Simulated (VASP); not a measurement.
# Band-edge properties of CuCl (R3m), part 2 of 9

Wanted: where the band edges of CuCl lie, how heavy the carriers are and how strain moves the gap. The start is a computed cell from the Materials Project.

VASP 6.6.1, plane waves and PAW; the level of theory is named at each step.

So far, least gap on mesh and path (eV): step 3 (bands on a dense mesh) 0.439.

**4. Effective masses**

Level of this step: LDA; plane waves and PAW (Cu, Cl) (VASP).

Masses follow from the curvature at each edge; two step lengths test the parabola and the numerical noise.

The input, INCAR:

```
SYSTEM = CuCl
PREC = Accurate
ENCUT = 400
EDIFF = 1E-08
NELM = 100
ISMEAR = 0
SIGMA = 0.02
LREAL = .FALSE.
ALGO = Normal
GGA = CA
NBANDS = 15
LASPH = .TRUE.
LORBIT = 11
LWAVE = .FALSE.
LCHARG = .FALSE.
KPAR = 4
```

The input, POSCAR:

```
CuCl
1.0
    1.9171590450      1.1068722900      3.0685600000
   -1.9171590450      1.1068722900      3.0685600000
    0.0000000000     -2.2137445810      3.0685600000
Cu Cl
1 1
Direct
    0.9896649830      0.9896649830      0.9896649830
    0.2433350170      0.2433350170      0.2433350170
```

The input, KPOINTS:

```
Automatic mesh
0
Gamma
10 10 10
0 0 0
```

The input, KPOINTS_OPT:

```
points round the band edges
26
Reciprocal
  0.0000000000   0.0000000000   0.0000000000 1
  0.0000000000   0.0000000000   0.0000000000 1
 -0.0024410027   0.0024410027  -0.0000000000 1
  0.0024410027  -0.0024410027   0.0000000000 1
 -0.0014093136  -0.0014093136   0.0028186271 1
  0.0014093136   0.0014093136  -0.0028186271 1
 -0.0039070119  -0.0039070119  -0.0039070119 1
  0.0039070119   0.0039070119   0.0039070119 1
 -0.0091537602   0.0091537602  -0.0000000000 1
  0.0091537602  -0.0091537602   0.0000000000 1
 -0.0052849259  -0.0052849259   0.0105698518 1
  0.0052849259   0.0052849259  -0.0105698518 1
 -0.0146512948  -0.0146512948  -0.0146512948 1
  0.0146512948   0.0146512948   0.0146512948 1
 -0.0024410027   0.0024410027  -0.0000000000 1
  0.0024410027  -0.0024410027   0.0000000000 1
 -0.0014093136  -0.0014093136   0.0028186271 1
  0.0014093136   0.0014093136  -0.0028186271 1
 -0.0039070119  -0.0039070119  -0.0039070119 1
  0.0039070119   0.0039070119   0.0039070119 1
 -0.0091537602   0.0091537602  -0.0000000000 1
  0.0091537602  -0.0091537602   0.0000000000 1
 -0.0052849259  -0.0052849259   0.0105698518 1
  0.0052849259   0.0052849259  -0.0105698518 1
 -0.0146512948  -0.0146512948  -0.0146512948 1
  0.0146512948   0.0146512948   0.0146512948 1
```

PAW data sets: Cu and Cl (LDA family, release 64).

Command:

```
mpirun -np 4 vasp_std
```

Output:

```text
[... set-up lines as in an earlier step ...]
 entering main loop
       N       E                     dE             d eps       ncg     rms          rms(c)
DAV:   1     0.103794432570E+03    0.10379E+03   -0.72653E+03  3502   0.123E+03
DAV:   2     0.311982809064E+00   -0.10348E+03   -0.94910E+02  3690   0.250E+02
DAV:   3    -0.775772540556E+01   -0.80697E+01   -0.79465E+01  4552   0.758E+01
DAV:   4    -0.796264981924E+01   -0.20492E+00   -0.20455E+00  4065   0.119E+01
DAV:   5    -0.797141350288E+01   -0.87637E-02   -0.87629E-02  5076   0.270E+00    0.569E+00
DAV:   6    -0.784370714867E+01    0.12771E+00   -0.19113E+00  3921   0.390E+01    0.342E+00
DAV:   7    -0.774121326577E+01    0.10249E+00   -0.55847E-01  3977   0.217E+01    0.185E+00
DAV:   8    -0.773628893332E+01    0.49243E-02   -0.14298E-02  4825   0.113E+00    0.570E-01
DAV:   9    -0.773491315618E+01    0.13758E-02   -0.37445E-03  4614   0.182E+00    0.434E-02
DAV:  10    -0.773494336583E+01   -0.30210E-04   -0.43394E-04  5392   0.292E-01    0.204E-02
DAV:  11    -0.773494954937E+01   -0.61835E-05   -0.26499E-05  5563   0.716E-02    0.105E-02
DAV:  12    -0.773494767842E+01    0.18710E-05   -0.33841E-06  5535   0.240E-02    0.574E-03
DAV:  13    -0.773494751189E+01    0.16653E-06   -0.91187E-07  5500   0.215E-02    0.143E-03
DAV:  14    -0.773494751868E+01   -0.67932E-08   -0.12375E-07  5034   0.663E-03    0.624E-04
DAV:  15    -0.773494751606E+01    0.26248E-08   -0.90262E-09  2601   0.254E-03
   1 F= -.77349475E+01 E0= -.77349475E+01  d E =-.185508E-30
 Start KPOINTS_OPT (optional k-point list driver)
k-point batch [1-26\26]
       N       E                     dE             ncg
DAV:   1     0.513749573973E+04    0.23274E+04      780
DAV:   2     0.243272533767E+04   -0.27048E+04      801
DAV:   3     0.218410111675E+04   -0.24862E+03      997
DAV:   4     0.217817870964E+04   -0.59224E+01      969
DAV:   5     0.217801152993E+04   -0.16718E+00     1056
DAV:   6     0.217800394797E+04   -0.75820E-02     1090
DAV:   7     0.217800364698E+04   -0.30098E-03     1162
DAV:   8     0.217800363865E+04   -0.83374E-05     1140
DAV:   9     0.217800363833E+04   -0.31414E-06      868
DAV:  10     0.217800363833E+04    0.17917E-09      845
```

The job ended after 47 s (4 MPI ranks of AMD EPYC 7R43, shared host; peak memory 0.61 GiB; 3 min of CPU time).

From OUTCAR (step 4):

```text
The static configuration has the point symmetry C_3v.

 Found    116 irreducible k-points:

   NELECT =      18.0000    total number of electrons

 E-fermi :   3.8336

 k-point     1 :       0.0000    0.0000    0.0000
  band No.  band energies     occupation
    ...
      5       2.0829      2.00000
      6       2.0829      2.00000
      7       3.6528      2.00000
      8       3.6786      2.00000
      9       3.6786      2.00000
     10       4.1175      0.00000
     11      10.2830      0.00000
     12      10.2830      0.00000
     13      10.5840      0.00000
     14      15.5207      0.00000
    ...

 k-point     2 :       0.1000    0.0000    0.0000
  band No.  band energies     occupation
    ...
      5       2.0749      2.00000
      6       2.0774      2.00000
      7       3.3573      2.00000
      8       3.6104      2.00000
      9       3.6224      2.00000
     10       4.6245      0.00000
     11      10.0654      0.00000
     12      10.4301      0.00000
     13      10.6844      0.00000
     14      15.0658      0.00000
    ...

  Total       -1.5230842     -1.5230842     -1.2899599      0.0000000      0.0000000      0.0000000
  in kB      -62.4587041    -62.4587041    -52.8987337      0.0000000      0.0000000      0.0000000
  external PRESSURE =     -59.2720473 kB  Pullay stress =       0.0000000 kB

 POSITION                                       TOTAL-FORCE (eV/Angst)
 -----------------------------------------------------------------------------------
      0.00000     -0.00000      9.11054         0.000000     -0.000000      0.000972
      0.00000     -0.00000      2.24006         0.000000      0.000000     -0.000972
 -----------------------------------------------------------------------------------
    total drift:                               -0.000000      0.000000     -0.000469

  FREE ENERGIE OF THE ION-ELECTRON SYSTEM (eV)
  ---------------------------------------------------
  free  energy   TOTEN  =        -7.7349475161 eV

  energy  without entropy=       -7.7349475161  energy(sigma->0) =       -7.73494752

[... 9 parts as in an earlier step ...]

[... 5 further parts left out ...]
```

This step gave:

```yaml
scf_cycles: 15
bands: 15
irreducible_k_points: 116
fermi_energy: 3.834 eV
pressure: -5.927 GPa
```

Central differences; holes have negative curvature. Effective masses along the Cartesian axes:

```
edge  band from the gap  direction  step (Å⁻¹)  mass (electron masses)
 VBM                 -1          x       0.008                  -1.793
 VBM                 -2          x       0.008                 -0.2451
 VBM                 -3          x       0.008                  -2.767
 VBM                 -1          y       0.008                  -1.791
 VBM                 -2          y       0.008                 -0.2451
 VBM                 -3          y       0.008                  -2.766
 VBM                 -1          z       0.008                    -3.1
 VBM                 -2          z       0.008                    -3.1
 VBM                 -3          z       0.008                 -0.2804
 VBM                 -1          x        0.03                  -1.827
 VBM                 -2          x        0.03                 -0.2553
 VBM                 -3          x        0.03                  -2.615
 VBM                 -1          y        0.03                  -1.793
 VBM                 -2          y        0.03                 -0.2566
 VBM                 -3          y        0.03                  -2.557
 VBM                 -1          z        0.03                  -3.103
 VBM                 -2          z        0.03                  -3.103
 VBM                 -3          z        0.03                 -0.2898
 CBM                  1          x       0.008                  0.1775
 CBM                  1          y       0.008                  0.1775
 CBM                  1          z       0.008                  0.2015
 CBM                  1          x        0.03                  0.1826
 CBM                  1          y        0.03                  0.1826
 CBM                  1          z        0.03                  0.2062
```

The run ends at a pressure of -5.93 GPa, with forces up to 9.7e-4 eV/Å.

**5. Bands with spin-orbit coupling**

This step: LDA, spin-orbit coupling; plane waves and PAW (Cu, Cl) (VASP 6.6.1).

Spin-orbit coupling can split and shift the band edges, more so for heavy elements, so the bands are solved again with spinors.

The input, INCAR:

```
SYSTEM = CuCl
PREC = Accurate
ENCUT = 400
EDIFF = 1E-06
NELM = 100
ISMEAR = 0
SIGMA = 0.02
LREAL = .FALSE.
ALGO = Normal
GGA = CA
LNONCOLLINEAR = .TRUE.
MAGMOM = 0 0 0 0 0 0
NBANDS = 30
GGA_COMPAT = .FALSE.
LASPH = .TRUE.
LSORBIT = .TRUE.
LMAXMIX = 4
LORBIT = 11
LWAVE = .FALSE.
LCHARG = .FALSE.
KPAR = 4
ISIF = 2
```

POSCAR is that of step 4.

KPOINTS is that of step 4.

The input, KPOINTS_OPT:

```
Line mode
16
Line-mode
Reciprocal
  0.00000000   0.00000000   0.00000000 GAMMA
  0.50000000   0.00000000   0.00000000 L

  0.50000000   0.00000000   0.00000000 L
  0.50000000   0.25340969  -0.25340969 B1

  0.74659031   0.50000000   0.25340969 B
  0.50000000   0.50000000   0.50000000 Z

  0.50000000   0.50000000   0.50000000 Z
  0.00000000   0.00000000   0.00000000 GAMMA

  0.00000000   0.00000000   0.00000000 GAMMA
  0.37670484   0.00000000  -0.37670484 X

  0.62329516   0.37670484   0.00000000 Q
  0.50000000   0.50000000   0.00000000 F

  0.50000000   0.50000000   0.00000000 F
  0.62329516   0.62329516   0.25340969 P1

  0.62329516   0.62329516   0.25340969 P1
  0.50000000   0.50000000   0.50000000 Z

  0.50000000   0.00000000   0.00000000 L
  0.74659031   0.37670484   0.37670484 P
```

Command:

```
mpirun -np 4 vasp_ncl
```

Output:

```text
[... set-up lines as in an earlier step ...]
 entering main loop
       N       E                     dE             d eps       ncg     rms          rms(c)
DAV:   1     0.148884430272E+03    0.14888E+03   -0.66280E+03 13246   0.124E+03
DAV:   2     0.111085918594E+02   -0.13778E+03   -0.12765E+03 13848   0.297E+02
DAV:   3    -0.706611503760E+01   -0.18175E+02   -0.17565E+02 16180   0.122E+02
DAV:   4    -0.793838593532E+01   -0.87227E+00   -0.86834E+00 17354   0.272E+01
DAV:   5    -0.797761119276E+01   -0.39225E-01   -0.39217E-01 18670   0.542E+00    0.571E+00
DAV:   6    -0.784364410171E+01    0.13397E+00   -0.18087E+00 17324   0.392E+01    0.334E+00
DAV:   7    -0.774758533546E+01    0.96059E-01   -0.57636E-01 17418   0.220E+01    0.189E+00
DAV:   8    -0.774277686637E+01    0.48085E-02   -0.14674E-02 19280   0.121E+00    0.619E-01
DAV:   9    -0.774115508500E+01    0.16218E-02   -0.42481E-03 19724   0.196E+00    0.687E-02
DAV:  10    -0.774120418994E+01   -0.49105E-04   -0.57316E-04 19112   0.255E-01    0.435E-02
DAV:  11    -0.774120449765E+01   -0.30771E-06   -0.43851E-05 21446   0.150E-01    0.149E-02
DAV:  12    -0.774120541447E+01   -0.91682E-06   -0.79904E-06 18082   0.320E-02
   1 F= -.77412054E+01 E0= -.77412054E+01  d E =-.467937E-16  mag=    -0.0000     0.0000     0.0000
 Start KPOINTS_OPT (optional k-point list driver)
k-point batch [1-144\144]
       N       E                     dE             ncg
DAV:   1     0.211337033216E+05   -0.43099E+05     8684
DAV:   2     0.144461389180E+04   -0.19689E+05     9114
DAV:   3    -0.118419553077E+04   -0.26288E+04    10482
DAV:   4    -0.131182888090E+04   -0.12763E+03    11120
DAV:   5    -0.131756261402E+04   -0.57337E+01    12262
DAV:   6    -0.131775192377E+04   -0.18931E+00    11996
DAV:   7    -0.131775418346E+04   -0.22597E-02    12404
DAV:   8    -0.131775420810E+04   -0.24647E-04     9376
DAV:   9    -0.131775420890E+04   -0.80071E-06     6688
```

It took 7.1 min on 4 MPI ranks; peak memory 2 GiB; 28 min of CPU time.

From OUTCAR (step 5):

```text
   k-points           NKPTS =    220   k-points in BZ     NKDIM =    220   number of bands    NBANDS=     30

   NELECT =      18.0000    total number of electrons

 E-fermi :   3.8369

 k-point     1 :       0.0000    0.0000    0.0000
  band No.  band energies     occupation
    ...
     14       3.6399      1.00000
     15       3.6527      1.00000
     16       3.6527      1.00000
     17       3.7345      1.00000
     18       3.7345      1.00000
     19       4.1172      0.00000
     20       4.1172      0.00000
     21      10.2250      0.00000
     22      10.2250      0.00000
     23      10.3273      0.00000
    ...

  Total       -1.5508459     -1.5508459     -1.3180731      0.0000000      0.0000000      0.0000000
  in kB      -63.5971573    -63.5971572    -54.0515979      0.0000000      0.0000000      0.0000000
  external PRESSURE =     -60.4153041 kB  Pullay stress =       0.0000000 kB

 POSITION                                       TOTAL-FORCE (eV/Angst)
 -----------------------------------------------------------------------------------
      0.00000     -0.00000      9.11054         0.000000     -0.000000      0.001013
      0.00000     -0.00000      2.24006         0.000000      0.000000     -0.001013
 -----------------------------------------------------------------------------------
    total drift:                               -0.000000     -0.000000     -0.000477

  FREE ENERGIE OF THE ION-ELECTRON SYSTEM (eV)
  ---------------------------------------------------
  free  energy   TOTEN  =        -7.7412054145 eV

  energy  without entropy=       -7.7412054145  energy(sigma->0) =       -7.74120541

 Spin-Orbit-Coupling matrix elements
 Ion:    1  E_soc:     -0.0093053
 Ion:    2  E_soc:     -0.0032101

 magnetization (x)
# of ion       s       p       d       tot
------------------------------------------
    1        0.000   0.000   0.000   0.000
    2       -0.000   0.000   0.000  -0.000
--------------------------------------------------
tot         -0.000   0.000   0.000   0.000

 magnetization (y)
# of ion       s       p       d       tot
------------------------------------------
    1        0.000   0.000   0.000   0.000
    2       -0.000   0.000   0.000  -0.000
--------------------------------------------------
tot         -0.000   0.000   0.000   0.000

 magnetization (z)
# of ion       s       p       d       tot
------------------------------------------
    1        0.000   0.000   0.000   0.000
    2        0.000   0.000   0.000   0.000
--------------------------------------------------
tot          0.000   0.000   0.000   0.000

[... 6 parts as in an earlier step ...]

[... 10 further parts left out ...]
```

Numbers from this step:

| Property | Result |
| --- | --- |
| SCF cycles | 12 |
| bands | 30 |
| irreducible k-points | 220 |
| free energy (TOTEN) | -7.741 eV |
| Fermi energy | 3.837 eV |
| pressure | -6.042 GPa |
| least gap on mesh and path | 0.3827 eV |
| least direct gap on mesh and path | 0.3827 eV |

The spin moment in the PAW sphere vanishes on all atoms.

On-site spin-orbit energy by atom:

| atom | on-site spin-orbit energy (eV) |
| --- | --- |
| Cu1 | -0.0093 |
| Cl2 | -0.0032 |

Electronic bands along the path, in eV, zero at the valence-band top; v1 is the highest filled band, c1 the lowest empty one:

| point | v4 | v3 | v2 | v1 | c1 | c2 | c3 | c4 |
| --- | --- | --- | --- | --- | --- | --- | --- | --- |
| Γ | -0.08 | -0.08 | 0.00 | 0.00 | 0.38 | 0.38 | 6.49 | 6.49 |
| 0.53 of the way | -0.46 | -0.37 | -0.32 | -0.31 | 2.20 | 2.20 | 5.91 | 5.92 |
| L | -0.73 | -0.73 | -0.58 | -0.58 | 2.79 | 2.79 | 6.64 | 6.64 |
| 0.53 of the way | -1.16 | -1.02 | -0.85 | -0.71 | 4.25 | 4.27 | 5.42 | 5.43 |
| B1 | -1.26 | -1.24 | -0.97 | -0.81 | 4.91 | 4.91 | 5.22 | 5.26 |
| jump to B | -1.26 | -1.24 | -0.97 | -0.81 | 4.91 | 4.91 | 5.22 | 5.26 |
| 0.53 of the way | -1.06 | -0.94 | -0.82 | -0.70 | 3.82 | 3.83 | 5.51 | 5.52 |
| Z | -0.70 | -0.70 | -0.57 | -0.57 | 2.66 | 2.66 | 6.78 | 6.78 |
| 0.53 of the way | -0.38 | -0.29 | -0.24 | -0.24 | 1.95 | 1.95 | 6.01 | 6.01 |
| Γ | -0.08 | -0.08 | 0.00 | 0.00 | 0.38 | 0.38 | 6.49 | 6.49 |
| 0.53 of the way | -0.92 | -0.91 | -0.39 | -0.33 | 3.14 | 3.14 | 5.89 | 5.91 |
| X | -1.31 | -1.07 | -1.02 | -0.92 | 4.14 | 4.14 | 4.97 | 5.00 |
| jump to Q | -1.31 | -1.07 | -1.02 | -0.92 | 4.14 | 4.14 | 4.97 | 5.00 |
| 0.53 of the way | -1.33 | -1.18 | -1.10 | -1.08 | 3.54 | 3.54 | 4.53 | 4.54 |
| F | -1.25 | -1.25 | -1.17 | -1.17 | 3.25 | 3.25 | 4.39 | 4.39 |
| 0.47 of the way | -1.31 | -1.19 | -1.09 | -1.08 | 3.49 | 3.50 | 4.61 | 4.62 |
| P1 | -1.30 | -1.05 | -1.02 | -0.93 | 4.00 | 4.00 | 5.15 | 5.18 |
| 0.47 of the way | -1.04 | -0.95 | -0.78 | -0.73 | 3.74 | 3.74 | 5.51 | 5.54 |
| Z | -0.70 | -0.70 | -0.57 | -0.57 | 2.66 | 2.66 | 6.78 | 6.78 |
| jump to L | -0.73 | -0.73 | -0.58 | -0.58 | 2.79 | 2.79 | 6.64 | 6.64 |
| 0.53 of the way | -1.01 | -0.93 | -0.80 | -0.75 | 3.88 | 3.89 | 5.55 | 5.58 |
| P | -1.30 | -1.05 | -1.02 | -0.93 | 4.00 | 4.00 | 5.15 | 5.18 |

Of the projections kept (Cu, Cl), the largest for each band there; the rest of the weight can lie on other orbitals:

| point | v4 | v3 | v2 | v1 | c1 | c2 | c3 | c4 |
| --- | --- | --- | --- | --- | --- | --- | --- | --- |
| Γ | Cu 0.78 | Cu 0.78 | Cu 0.79 | Cu 0.79 | Cu 0.59 | Cu 0.59 | Cu 0.99 | Cu 0.99 |
| L | Cu 0.85 | Cu 0.85 | Cu 0.85 | Cu 0.85 | Cu 0.75 | Cu 0.75 | Cl 0.72 | Cl 0.72 |
| B1 | Cu 0.98 | Cu 0.99 | Cu 0.95 | Cu 0.95 | Cu 0.60 | Cu 0.59 | Cu 0.62 | Cu 0.62 |
| B | Cu 0.98 | Cu 0.99 | Cu 0.95 | Cu 0.95 | Cu 0.60 | Cu 0.59 | Cu 0.62 | Cu 0.62 |
| Z | Cu 0.85 | Cu 0.85 | Cu 0.86 | Cu 0.86 | Cu 0.77 | Cu 0.77 | Cl 0.72 | Cl 0.72 |
| Γ | Cu 0.78 | Cu 0.78 | Cu 0.79 | Cu 0.79 | Cu 0.59 | Cu 0.59 | Cu 0.99 | Cu 0.99 |

(Part 2 of 9 ends here.)

[Lines on the potential files, build, host, timing and source positions are cut from VASP's logs without a mark.]

[Logs are printed without paths, hosts, clocks, repeated set-up lines and the standing remarks that a program may print on its own settings, such as how far it seeks lower states.]

[Hosts, paths, dates, database ids (printed as entryN), source tags and the programs' standing remarks are cut or masked in the printed files.]

[In band tables of VASP the shares of atoms and orbitals are scaled to a sum of 1 inside the atoms' spheres.]

[Gaps and slopes under strain along one axis are those of the sampled path and mesh points; where strain splits equal valleys, another of them can be the edge.]
